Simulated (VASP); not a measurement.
# Mg: convergence, self-consistent run

Mg, P6/mmm (no. 191), 1 atom in the cell. PBE; PAW potentials Mg (PBE set). VASP 6.6.1.

Wanted: stress within 0.2 GPa.

What the run is for: stress; Accuracy asked: standard.

POSCAR:
```
Mg
1.0
    3.0502998005      0.0000000000      0.0000000000
   -1.5251499003      2.6416371164      0.0000000000
    0.0000000000      0.0000000000      3.0905101335
Mg
1
Direct
    0.0000000000      0.0000000000      0.0000000000
```

The series start from Plane-wave cutoff (eV): 260; Smearing width (eV): 0.1; k-point mesh: 14 × 14 × 12; Precision mode (PREC): Accurate; Electronic threshold (eV): 1e-6; Bands in all (NBANDS): 10; Aspherical gradient terms in the spheres (LASPH): yes; Electronic algorithm: ALGO=Normal; Density mixing: defaults; Use of symmetry (ISYM): defaults. Each series keeps the choices made before it, and each single choice may use up half of a tolerance.

## Plane-wave cutoff (eV)

| Plane-wave cutoff (eV) | Stress, largest deviation (GPa) | SCF iterations | Time (s) |
|---|---|---|---|
| 160 | 0.02 | 9 | 8.4 |
| 200 | 0.02 | 9 | 8.7 |
| 230 | 0.01 | 9 | 12 |
| 260 | 0.01 | 9 | 12 |
| 300 | 0.01 | 9 | 18 |
| 350 | 0.00 | 9 | 23 |
| 420 | 0.00 | 9 | 23 |
| 520 | 0.00 | 9 | 31 |
| 600 (reference) | 0.00 | 9 | 32 |

Chosen: 160, the loosest value from which every tighter one stays within half of the tolerance.

## Smearing width (eV)

| Smearing width (eV) | Stress, largest deviation (GPa) | SCF iterations | Time (s) |
|---|---|---|---|
| 0.4 | 0.11 | 9 | 8.1 |
| 0.3 | 0.04 | 9 | 12 |
| 0.2 | 0.10 | 9 | 7.5 |
| 0.15 | 0.14 | 9 | 9.0 |
| 0.1 | 0.11 | 9 | 8.4 |
| 0.05 (reference) | 0.00 | 9 | 9.1 |

Chosen: 0.05; the next looser run already misses, so convergence isn't shown beyond this value.

## k-point mesh

| k-point mesh | Stress, largest deviation (GPa) | SCF iterations | Time (s) |
|---|---|---|---|
| 4 × 4 × 4 | 1.79 | 9 | 2.1 |
| 6 × 6 × 5 | 2.67 | 9 | 2.4 |
| 7 × 7 × 6 | 0.85 | 9 | 3.9 |
| 9 × 9 × 8 | 0.40 | 9 | 4.4 |
| 11 × 11 × 10 | 0.15 | 9 | 5.0 |
| 14 × 14 × 12 | 0.18 | 9 | 9.1 |
| 16 × 16 × 14 | 0.20 | 9 | 11 |
| 20 × 20 × 17 (reference) | 0.00 | 9 | 22 |

Chosen: 20 × 20 × 17; the next looser run already misses, so convergence isn't shown beyond this value.

## Precision mode (PREC)

| Precision mode (PREC) | Stress, largest deviation (GPa) | SCF iterations | Time (s) |
|---|---|---|---|
| SingleN | 0.87 | 9 | 12 |
| Normal | 0.02 | 9 | 9.2 |
| Single | 0.07 | 9 | 23 |
| Accurate (reference) | 0.00 | 9 | 22 |

Chosen: Normal.

## Electronic threshold (eV)

| Electronic threshold (eV) | Stress, largest deviation (GPa) | SCF iterations | Time (s) |
|---|---|---|---|
| 0.001 | 0.02 | 8 | 12 |
| 0.0001 | 0.02 | 8 | 15 |
| 1e-5 | 0.02 | 8 | 11 |
| 1e-6 | 0.00 | 9 | 9.2 |
| 1e-7 | 0.00 | 10 | 15 |
| 1e-8 (reference) | 0.00 | 11 | 13 |

Chosen: 0.001.

## Bands in all (NBANDS)

| Bands in all (NBANDS) | Stress, largest deviation (GPa) | SCF iterations | Time (s) |
|---|---|---|---|
| 2 | 0.01 | 8 | 3.8 |
| 3 | 0.00 | 8 | 4.6 |
| 5 | 0.00 | 8 | 6.2 |
| 7 | 0.00 | 8 | 8.0 |
| 10 | 0.00 | 8 | 12 |
| 19 (reference) | 0.00 | 8 | 17 |

Chosen: 2.

## Aspherical gradient terms in the spheres (LASPH)

| Aspherical gradient terms in the spheres (LASPH) | Stress, largest deviation (GPa) | SCF iterations | Time (s) |
|---|---|---|---|
| yes | 0.00 | 8 | 3.8 |
| no | 0.00 | 8 | 2.2 |

Chosen: yes; no would be accurate enough too and is faster here.

## Electronic algorithm

| Electronic algorithm | Stress, largest deviation (GPa) | SCF iterations | Time (s) |
|---|---|---|---|
| ALGO=Normal | 0.00 | 8 | 3.8 |
| ALGO=Fast | 0.01 | 8 | 3.1 |
| ALGO=VeryFast | 0.01 | 15 | 4.5 |
| ALGO=All ISEARCH=1 | 0.02 | 7 | 3.2 |
| ALGO=All ISEARCH=0 | 0.02 | 7 | 3.4 |
| ALGO=Damped TIME=0.4 | 0.12 | 8 | 4.7 |
| ALGO=Damped TIME=0.1 | 0.12 | 7 | 2.8 |
| ALGO=Old Fast | 0.01 | 8 | 4.2 |

Chosen: ALGO=Normal; no other choice that stays within half of the tolerance saves 30 % of the time.

## Density mixing

| Density mixing | Stress, largest deviation (GPa) | SCF iterations | Time (s) |
|---|---|---|---|
| defaults | 0.00 | 8 | 3.8 |
| AMIX=0.2 | 0.03 | 8 | 3.4 |
| BMIX=2.0 | 0.01 | 8 | 2.7 |
| INIMIX=0 | 0.02 | 8 | 3.4 |
| BMIX=0.5 | 0.01 | 8 | 2.7 |
| WC=0 | 0.02 | 8 | 3.2 |
| AMIX=0.4 IMIX=1 | 0.17 | 9 | 3.7 |

Chosen: defaults.

## Use of symmetry (ISYM)

| Use of symmetry (ISYM) | Stress, largest deviation (GPa) | SCF iterations | Time (s) |
|---|---|---|---|
| defaults | 0.00 | 8 | 3.8 |
| ISYM=1 | 0.00 | 8 | 3.7 |
| ISYM=0 | 0.00 | 8 | 12 |
| ISYM=-1 | 0.00 | 8 | 24 |

Chosen: defaults.

## All choices together

| Input | Stress, largest deviation (GPa) | Time (s) |
|---|---|---|
| the program's defaults (naive) | 0.35 | 1.5 |
| chosen settings | 0.03 | 3.8 |
| reference settings throughout | 0.00 | 192 |

The chosen settings stay within the tolerance of the reference run, but the reference itself isn't shown to be converged in: Smearing width (eV), k-point mesh.

Values of the reference run: Stress: 1.345, 0.000, 0.000, 0.000, 1.345, 0.000, 0.000, 0.000, -0.100 GPa.

## The input

INCAR:
```
  GGA = PE
  ISMEAR = 1
  SIGMA = 0.05
  LWAVE = F
  LCHARG = F
  ISIF = 2
  PREC = Normal
  LASPH = T
  LREAL = F
  ALGO = Normal
  EDIFF = 0.001
  NELM = 120
  GGA_COMPAT = F
  ENCUT = 160
  NBANDS = 2
```

KPOINTS:
```
Automatic mesh
0
Gamma
  20 20 17
  0 0 0
```

Commands:
```
cat potpaw_PBE.64/Mg/POTCAR > POTCAR
mpirun -np 1 vasp_std > vasp.out
```

The chosen input took VASP 6.6.1 3.8 s on 1 core (AMD EPYC 7R43 (Zen 3)), a shared host.

## An input that fails: cutoff far too low

It runs to its end, but against the starting run it is off by 1.30 GPa in the stress.

Changed tags against the starting input:
```
- NELM = 120
- ENCUT = 260
+ NELM = 59
+ ENCUT = 70
```
